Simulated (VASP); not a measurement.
# Ta2Ni (I4/mcm) in VASP: notebook, part 2 of 2

VASP 6.6.1. Earlier steps stand in the parts before.

## Step 3: Single point, PBEsol+U

Contents of INCAR:

```
SYSTEM = Ta2Ni
PREC = Accurate
ENCUT = 590
EDIFF = 1E-6
ISMEAR = -1
SIGMA = 0.1
LREAL = .False.
LASPH = .True.
NELM = 200
ALGO = Normal
ISIF = 2
LWAVE = .False.
LCHARG = .True.
LMAXMIX = 4
LDAU = .True.
LDAUTYPE = 2
LDAUL = -1 2
LDAUU = 0 5
LDAUJ = 0 0
LDAUPRINT = 1
GGA = PS
LELF = .True.
LVHAR = .True.
NBANDS = 53
GGA_COMPAT = .False.
```

Contents of KPOINTS:

```
Automatic mesh
0
Gamma
  6 6 6
  0 0 0
```

Contents of POSCAR:

```
Ta2Ni
1.0
   -3.1080000000      3.1080000000      2.4360000000
    3.1080000000     -3.1080000000      2.4360000000
    3.1080000000      3.1080000000     -2.4360000000
Ta Ni
4 2
Direct
    0.1580000000      0.6580000000      0.8160000000
    0.6580000000      0.8420000000      0.5000000000
    0.8420000000      0.3420000000      0.1840000000
    0.3420000000      0.1580000000      0.5000000000
    0.7500000000      0.7500000000      0.0000000000
    0.2500000000      0.2500000000      0.0000000000
```

Potentials or basis: VASP PAW PBE potentials, release 64 (Ta_sv_GW, Ni_sv_GW).

Started as:

```bash
> cat potpaw_PBE.64/Ta_sv_GW/POTCAR potpaw_PBE.64/Ni_sv_GW/POTCAR > POTCAR
> mpirun -np 1 vasp_std > vasp.out
```

OUTCAR:

```text
SYSTEM = Ta2Ni
   PREC = Accurate
   ENCUT = 590
   EDIFF = 1E-6
   ISMEAR = -1
   LREAL = .False.
   LASPH = .True.
   NELM = 200
   ISIF = 2
   GGA = PS

 ion  position               nearest neighbor table
   1  0.158  0.658  0.816-   5 2.64   6 2.64   5 2.64   6 2.64   3 2.78   3 2.92   3 2.92   2 3.13
                             4 3.13   4 3.13   2 3.13
   2  0.658  0.842  0.500-   6 2.64   5 2.64   5 2.64   6 2.64   4 2.78   4 2.92   4 2.92   1 3.13
                             3 3.13   1 3.13   3 3.13
   3  0.842  0.342  0.184-   5 2.64   6 2.64   5 2.64   6 2.64   1 2.78   1 2.92   1 2.92   4 3.13
                             2 3.13   2 3.13   4 3.13
   4  0.342  0.158  0.500-   5 2.64   6 2.64   6 2.64   5 2.64   2 2.78   2 2.92   2 2.92   1 3.13
                             3 3.13   1 3.13   3 3.13
   5  0.750  0.750  0.000-   6 2.44   6 2.44   1 2.64   2 2.64   3 2.64   4 2.64   2 2.64   4 2.64
                             1 2.64   3 2.64
   6  0.250  0.250  0.000-   5 2.44   5 2.44   1 2.64   3 2.64   4 2.64   3 2.64   4 2.64   1 2.64
                             2 2.64   2 2.64

  LATTYP: Found a body centered tetragonal cell.
 ALAT       =     6.2160000000
 C/A-ratio  =     0.7837837838

  Lattice vectors:

[... 256 lines left out ...]

 E-fermi :   9.9309     XC(G=0): -13.3483

 val. band max:        9.9185526624   @ k =   0.5000   0.5000   0.1667
 cond. band min:       9.9555322452   @ k =  -0.3333   0.3333   0.0000
 fundamental gap:      0.0369795828
 Fermi energy:         9.9309052991

 k-point     1 :       0.0000    0.0000    0.0000
  band No.  band energies     occupation
      1     -92.2479      2.00000
      2     -92.2325      2.00000
      3     -57.8360      2.00000
      4     -57.7910      2.00000
      5     -57.7404      2.00000
      6     -57.7404      2.00000
[... 1333 lines left out ...]
     52      13.1893      0.00000
     53      13.7005      0.00000

 [... further k-points ...]
[... 5 lines left out ...]
  --------------------------------------------------------------------------------------
  -------------------------------------------------------------------------------------
  Total       -5.1043549     -5.1043549     -5.6612380      0.0000000      0.0000000      0.0000000
  in kB      -86.8864690    -86.8864690    -96.3657479      0.0000000      0.0000000      0.0000000
  external PRESSURE =     -90.0462287 kB  Pullay stress =       0.0000000 kB

 VOLUME and BASIS-vectors are now :
 -----------------------------------------------------------------------------
  energy-cutoff  :      590.00
  volume of cell :       94.12
      direct lattice vectors                 reciprocal lattice vectors
    -3.108000000  3.108000000  2.436000000     0.000000000  0.160875161  0.205254516
     3.108000000 -3.108000000  2.436000000     0.160875161  0.000000000  0.205254516
     3.108000000  3.108000000 -2.436000000     0.160875161  0.160875161  0.000000000

 POSITION                                       TOTAL-FORCE (eV/Angst)
 -----------------------------------------------------------------------------------
      4.09013      0.98213      0.00000         0.111821      0.111821     -0.000000
      2.12587      0.98213      2.43600        -0.111821      0.111821     -0.000000
     -0.98213      2.12587      2.43600        -0.111821     -0.111821      0.000000
      0.98213      2.12587      0.00000         0.111821     -0.111821      0.000000
      0.00000      0.00000      3.65400        -0.000000      0.000000      0.000000
      0.00000      0.00000      1.21800         0.000000      0.000000      0.000000
 -----------------------------------------------------------------------------------
    total drift:                               -0.000000     -0.000000      0.000000

  FREE ENERGIE OF THE ION-ELECTRON SYSTEM (eV)
  ---------------------------------------------------
  free  energy   TOTEN  =       -67.5847270102 eV

  energy  without entropy=      -67.3937108666  energy(sigma->0) =      -67.48921894
```

Run time: 3.5 min. Hardware: 1 thread of Intel Xeon 6975P-C (Granite Rapids), shared host; peak memory 0.34 GiB.

What came out:

- Free energy: -67.5847 eV
- Pressure: -9.0 GPa
- Largest force: 0.158 eV/Å
- Band gap on the k mesh: zero (bands 44 and 45 overlap by 0.55 eV)

Forces on the atoms (eV/Å):
```
Ta   0.112  0.112  0.000
Ta  -0.112  0.112  0.000
Ta  -0.112 -0.112  0.000
Ta   0.112 -0.112  0.000
Ni   0.000  0.000  0.000
Ni   0.000  0.000  0.000
```

Levels at points of the mesh, in eV from the Fermi level:
| k point | band 42 | band 43 | band 44 | band 45 | band 46 | band 47 |
| --- | --- | --- | --- | --- | --- | --- |
| (0.00, 0.00, 0.00) | -0.84 | -0.42 | -0.42 | 0.17 | 0.45 | 0.86 |
| (0.50, 0.00, 0.00) | -0.93 | -0.03 | -0.03 | 0.16 | 0.16 | 0.64 |
| (0.50, 0.50, 0.00) | -1.06 | -0.26 | -0.13 | 0.03 | 0.39 | 1.33 |
| (0.50, 0.50, 0.50) | -1.22 | -0.45 | 0.10 | 0.74 | 0.78 | 0.78 |

Eigenvalues of the final occupation matrices:
```tsv
site	spin	trace	eigenvalues
site 5 d	1	3.95	0.72 0.78 0.81 0.82 0.82
site 5 d	2	3.95	0.72 0.78 0.81 0.82 0.82
site 6 d	1	3.95	0.72 0.78 0.81 0.82 0.82
site 6 d	2	3.95	0.72 0.78 0.81 0.82 0.82
```

Caveat: the PAW data sets were made with another functional, which shifts forces and pressure a little; spin-orbit coupling is left out, which moves the levels of the heavy elements; U without spin polarisation on a metal has little footing; the U is typed as a test and isn't derived for this compound. Spin polarisation is off, so any magnetic state and its effect on volume and gap are missing.
